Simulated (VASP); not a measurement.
# NbCrF6 (P1) in VASP: single point with r2SCAN

Aim: the single point of NbCrF6 with r2SCAN.

Program: VASP 6.6.1. These are calculated values, not measurements. Logs are shortened: lines on timing, memory, paths and dates and some standing lists are left out, and cuts for length are marked.

## 1. The cell of the first run

The typed cell holds 16 atoms: a = 5.651 Å, b = 5.651 Å, c = 8.622 Å, α = 90.00°, β = 90.00°, γ = 90.00°.

## 2. Single point, r2SCAN, collinear spin, ferromagnetic start

POSCAR reads:

```
NbCrF6
1.0
    5.6510040000      0.0000000000      0.0000000000
    0.0000000000      5.6510040000      0.0000000000
    0.0000000000      0.0000000000      8.6220600000
Nb Cr F
2 2 12
Direct
   -0.0008494066     -0.0133073698      0.0033866617
    0.5063171075      0.5217302978      0.4961459326
   -0.0064413333      0.0300300619      0.5110147691
    0.4914878843      0.4861260052     -0.0185918446
    0.2357280228      0.2444698323     -0.0097656477
    0.2353564075      0.7375326579      0.4930840194
    0.2813659307      0.2377807554      0.4904976305
    0.8083519318      0.2764287550      0.5720674642
   -0.0199433587      0.0223323148      0.2195067072
   -0.0505573877     -0.0484161752      0.7743741055
    0.7645013169      0.7910983606      0.4634971225
    0.7025477243      0.2068658950     -0.0229063588
    0.7804099944      0.7080157791      0.0171420751
    0.2611748284      0.7492119984      0.0200648105
    0.4633689872      0.5560604806      0.7084501848
    0.5518665356      0.4331973575      0.2969591954
```

INCAR.step1 reads:

```
SYSTEM = NbCrF6
PREC     = Accurate       ! precision mode
ENCUT    = 520            ! plane-wave cutoff, eV
ISMEAR   = -1             ! smearing method
SIGMA    = 0.002          ! smearing width, eV
LREAL    = Auto         
LASPH    = .TRUE.         ! aspherical terms in the spheres
NELM     = 150            ! most SCF steps
ISPIN    = 2              ! spin polarisation
MAGMOM   = 0 0 1.5 1.5 0 0 0 0 0 0 0 0 0 0 0 0 ! initial moments
LMAXMIX  = 4              ! l up to which the mixer works
NBANDS   = 85             ! bands
GGA      = PE             ! functional
ALGO     = Normal         ! electronic algorithm
EDIFF    = 1E-4           ! SCF threshold, eV
LWAVE    = .TRUE.         ! write WAVECAR
LCHARG   = .FALSE.        ! write CHGCAR
```

INCAR.step2 reads:

```
SYSTEM = NbCrF6
PREC     = Accurate       ! precision mode
ENCUT    = 520            ! plane-wave cutoff, eV
EDIFF    = 1E-6           ! SCF threshold, eV
ISMEAR   = -1             ! smearing method
SIGMA    = 0.002          ! smearing width, eV
LREAL    = Auto         
LASPH    = .TRUE.         ! aspherical terms in the spheres
NELM     = 150            ! most SCF steps
ALGO     = Normal         ! electronic algorithm
ISIF     = 2              ! what is computed and relaxed
LWAVE    = .FALSE.        ! write WAVECAR
LCHARG   = .TRUE.         ! write CHGCAR
ISPIN    = 2              ! spin polarisation
MAGMOM   = 0 0 1.5 1.5 0 0 0 0 0 0 0 0 0 0 0 0 ! initial moments
LORBIT   = 11             ! projections on sites
LMAXMIX  = 4              ! l up to which the mixer works
METAGGA  = R2SCAN         ! meta-GGA
LMIXTAU  = .TRUE.       
LELF     = .TRUE.         ! ELF
LVHAR    = .TRUE.       
NBANDS   = 85             ! bands
ISTART   = 1
```

KPOINTS reads:

```
regular mesh
0
G
  2 2 1
  0 0 0
```

Potentials or basis: VASP PAW PBE potentials, release 64 (Nb_sv, Cr_pv, F).

Command:

```console
$ cat potpaw_PBE.64/Nb_sv/POTCAR potpaw_PBE.64/Cr_pv/POTCAR potpaw_PBE.64/F/POTCAR > POTCAR
$ cp INCAR.step1 INCAR
$ mpirun -np 1 vasp_std > vasp.out
$ cp INCAR.step2 INCAR
$ mpirun -np 1 vasp_std > vasp.out
```

OUTCAR:

```text
SYSTEM = NbCrF6
   PREC = Accurate
   ENCUT = 520
   EDIFF = 1E-6
   ISMEAR = -1
   LREAL = Auto
   LASPH = .TRUE.
   NELM = 150
   ISIF = 2
   ISPIN = 2
   LORBIT = 11
   METAGGA = R2SCAN
   ISTART = 1

 ion  position               nearest neighbor table
   1  0.999  0.987  0.003-   9 1.88   5 1.98  14 2.00  10 2.00  13 2.01  12 2.10
   2  0.506  0.522  0.496-  16 1.81  15 1.86   6 1.96   7 2.05  11 2.13   8 2.29
   3  0.994  0.030  0.511-   8 1.82  11 1.91   7 2.01   6 2.15  10 2.33   9 2.51
   4  0.491  0.486  0.981-  12 1.98   5 1.99  14 2.00  13 2.08  15 2.39
   5  0.236  0.244  0.990-   1 1.98   4 1.99
   6  0.235  0.738  0.493-   2 1.96   3 2.15
   7  0.281  0.238  0.490-   3 2.01   2 2.05
   8  0.808  0.276  0.572-   3 1.82   2 2.29
   9  0.980  0.022  0.220-   1 1.88   3 2.51
  10  0.949  0.952  0.774-   1 2.00   3 2.33
  11  0.765  0.791  0.463-   3 1.91   2 2.13
  12  0.703  0.207  0.977-   4 1.98   1 2.10
  13  0.780  0.708  0.017-   1 2.01   4 2.08
  14  0.261  0.749  0.020-   1 2.00   4 2.00
  15  0.463  0.556  0.708-   2 1.86   4 2.39
  16  0.552  0.433  0.297-   2 1.81

  LATTYP: Found a simple tetragonal cell.
 ALAT       =     5.6510040000
 C/A-ratio  =     1.5257571929

  Lattice vectors:

 A1 = (   5.6510040000,   0.0000000000,   0.0000000000)
 A2 = (   0.0000000000,   5.6510040000,   0.0000000000)
 A3 = (   0.0000000000,   0.0000000000,   8.6220600000)

Analysis of symmetry for initial positions (statically):
=====================================================================
 Subroutine PRICEL returns:
 Original cell was already a primitive cell.

 Routine SETGRP: Setting up the symmetry group for a
 simple tetragonal supercell.

 Subroutine GETGRP returns: Found  1 space group operations
 (whereof  1 operations were pure point group operations)
 out of a pool of 16 trial point group operations.

The static configuration has the point symmetry C_1 .

Analysis of symmetry for dynamics (positions and initial velocities):
=====================================================================
 Subroutine PRICEL returns:
 Original cell was already a primitive cell.

 Routine SETGRP: Setting up the symmetry group for a
 simple tetragonal supercell.

 Subroutine GETGRP returns: Found  1 space group operations
 (whereof  1 operations were pure point group operations)
[... 158 lines left out ...]
   NGX = 21   NGY = 21   NGZ = 33

 number of electron     133.9999989 magnetization       6.0000061

 Free energy of the ion-electron system (eV)
  ---------------------------------------------------
  ext. energy  EPLUGINS =         0.00000000
  ---------------------------------------------------
  free energy    TOTEN  =      -164.27631271 eV

  energy without entropy =     -164.27631271  energy(sigma->0) =     -164.27631271

 E-fermi :   1.9710     XC(G=0):  -8.5250

 val. band max:        1.7791598507   @ k =   0.0000   0.0000   0.0000
 cond. band min:       2.3599254507   @ k =   0.0000   0.0000   0.0000
 fundamental gap:      0.5807656000
 Fermi energy:         1.9709733409

 spin component 1

 k-point     1 :       0.0000    0.0000    0.0000
  band No.  band energies     occupation
      1     -57.1008      1.00000
      2     -57.0141      1.00000
      3     -44.8723      1.00000
      4     -44.8540      1.00000
      5     -44.7032      1.00000
      6     -44.0434      1.00000
[... 317 lines left out ...]
     78       3.8198      0.00000
     79       3.9264      0.00000
 Fermi energy:         1.9709733409

 spin component 2

 k-point     1 :       0.0000    0.0000    0.0000
  band No.  band energies     occupation
      1     -57.6979      1.00000
      2     -57.6108      1.00000
      3     -40.4956      1.00000
      4     -40.3510      1.00000
      5     -39.7273      1.00000
      6     -39.5224      1.00000
[... 317 lines left out ...]
     78       5.8264      0.00000
     79       5.9250      0.00000
 [bands above 79 left out]

------------------------ aborting loop because EDIFF is reached ----------------------------------------

  FORCE on cell =-STRESS in cart. coord.  units (eV):
  Direction    XX          YY          ZZ          XY          YZ          ZX
  --------------------------------------------------------------------------------------
  -------------------------------------------------------------------------------------
  Total       -2.8213844     -1.7231642      4.3895675     -0.0309051      1.6426653     -2.6771233
  in kB      -16.4176338    -10.0270914     25.5428909     -0.1798368      9.5586685    -15.5781787
  external PRESSURE =      -0.3006115 kB  Pullay stress =       0.0000000 kB

 VOLUME and BASIS-vectors are now :
 -----------------------------------------------------------------------------
  energy-cutoff  :      520.00
  volume of cell :      275.34
      direct lattice vectors                 reciprocal lattice vectors
     5.651004000  0.000000000  0.000000000     0.176959705  0.000000000  0.000000000
     0.000000000  5.651004000  0.000000000     0.000000000  0.176959705  0.000000000
     0.000000000  0.000000000  8.622060000     0.000000000  0.000000000  0.115981564

 POSITION                                       TOTAL-FORCE (eV/Angst)
 -----------------------------------------------------------------------------------
      5.64620      5.57580      0.02920        -1.633165     -0.405916     -1.556965
      2.86120      2.94830      4.27780         1.134268     -0.067199      0.943904
      5.61460      0.16970      4.40600         2.134225     -1.390034     -0.417567
      2.77740      2.74710      8.46176         0.688563      0.054711      0.403876
      1.33210      1.38150      8.53786         0.338384      0.807050     -0.221897
      1.33000      4.16780      4.25140        -0.513852      0.715933     -0.552316
[... 8 lines left out ...]
      2.61850      3.14230      6.10830         0.149394     -0.052833      2.226891
      3.11860      2.44800      2.56040         0.506948     -0.470650     -2.624480
 -----------------------------------------------------------------------------------
    total drift:                                0.011536     -0.000948     -0.028743

  FREE ENERGIE OF THE ION-ELECTRON SYSTEM (eV)
  ---------------------------------------------------
  free  energy   TOTEN  =      -164.2763127120 eV

  energy  without entropy=     -164.2763127120  energy(sigma->0) =     -164.27631271

 total charge

# of ion       s       p       d       tot
------------------------------------------
    1        2.145   6.072   2.042  10.259
    2        2.147   6.083   2.106  10.337
    3        0.246   6.177   4.125  10.548
    4        0.196   6.138   4.051  10.385
    5        1.739   4.417   0.000   6.156
    6        1.740   4.400   0.000   6.140
[... 8 lines left out ...]
   15        1.750   4.401   0.000   6.151
   16        1.755   4.393   0.000   6.148
--------------------------------------------------
tot         25.639  77.256  12.324 115.219

 magnetization (x)

# of ion       s       p       d       tot
------------------------------------------
    1       -0.004  -0.005  -0.745  -0.753
    2       -0.003  -0.003  -0.755  -0.762
    3        0.071   0.017   3.573   3.662
    4        0.054   0.016   3.621   3.691
    5       -0.001  -0.025   0.000  -0.026
    6       -0.000  -0.029   0.000  -0.029
[... 8 lines left out ...]
   15        0.003   0.016   0.000   0.020
   16        0.002   0.015   0.000   0.018
--------------------------------------------------
tot          0.130  -0.037   5.694   5.787
```

Run time: 11 min. Hardware: 1 thread of Intel Xeon Platinum 8488C (Sapphire Rapids), shared host; peak memory 0.52 GiB.

What came out:

```
Free energy                                           : -164.2763 eV
Pressure                                              : 0.0 GPa
Largest force                                         : 3.037 eV/Å
Band gap on the k mesh                                : 0.58 eV
Net moment                                            : 6.00 μB per cell
Site moments                                          : Nb -0.75, -0.76; Cr +3.66, +3.69; F -0.03, -0.02, +0.01, +0.02, -0.01 (each value once) μB
Valence electrons inside the program's atomic spheres : Nb 10.26, 10.34; Cr 10.55, 10.38; F 6.16, 6.14, 6.13, 6.11, 6.15 (each value once)
```

Forces in eV/Å, atoms in the order of the input:
```
Nb  -1.633 -0.406 -1.557
Nb   1.134 -0.067  0.944
Cr   2.134 -1.390 -0.418
Cr   0.689  0.055  0.404
F    0.338  0.807 -0.222
F   -0.514  0.716 -0.552
F   -0.123  0.133  0.402
F   -2.098  2.185 -0.212
F    0.177  0.243  0.261
F    0.727  0.011  1.260
F   -1.484 -0.984  0.274
F    0.421  0.176  0.129
F   -0.927 -0.696 -0.113
F    0.502 -0.259 -0.203
F    0.149 -0.053  2.227
F    0.507 -0.471 -2.624
```

Stress tensor (GPa, compression positive):
```
-1.64 -0.02 -1.56
-0.02 -1.00  0.96
-1.56  0.96  2.55
```

Levels at points of the mesh, in eV from the valence-band top:
Spin up:
```tsv
k point	band 67	band 68	band 69	band 70	band 71	band 72	band 73	band 74
(0.00, 0.00, 0.00)	-1.01	-0.69	-0.56	0.00	0.58	1.37	1.41	1.49
(0.50, 0.00, 0.00)	-0.98	-0.73	-0.59	-0.01	1.14	1.33	1.43	1.46
(0.00, 0.50, 0.00)	-1.00	-0.71	-0.61	-0.01	1.21	1.31	1.45	1.54
(0.50, 0.50, 0.00)	-0.97	-0.70	-0.58	-0.04	0.85	1.41	1.47	1.69
```
Spin down:
```tsv
k point	band 61	band 62	band 63	band 64	band 65	band 66	band 67	band 68
(0.00, 0.00, 0.00)	-5.29	-5.14	-0.48	-0.40	0.78	0.88	1.20	1.26
(0.50, 0.00, 0.00)	-5.37	-5.21	-0.33	-0.19	0.86	0.95	1.15	1.25
(0.00, 0.50, 0.00)	-5.36	-5.22	-0.35	-0.21	0.84	0.97	1.19	1.22
(0.50, 0.50, 0.00)	-5.41	-5.23	-0.29	-0.10	0.81	0.90	1.21	1.26
```

Caveat: the k points lie up to 0.73 Å⁻¹ apart; the atoms stand as in a frame of molecular dynamics; semilocal functionals underestimate gaps, and a narrow one can read as zero; the PAW data sets were made with another functional, which shifts forces and pressure a little; the run started ferromagnetic, and an antiferromagnetic order may lie lower in energy. A k mesh can miss the band edges.
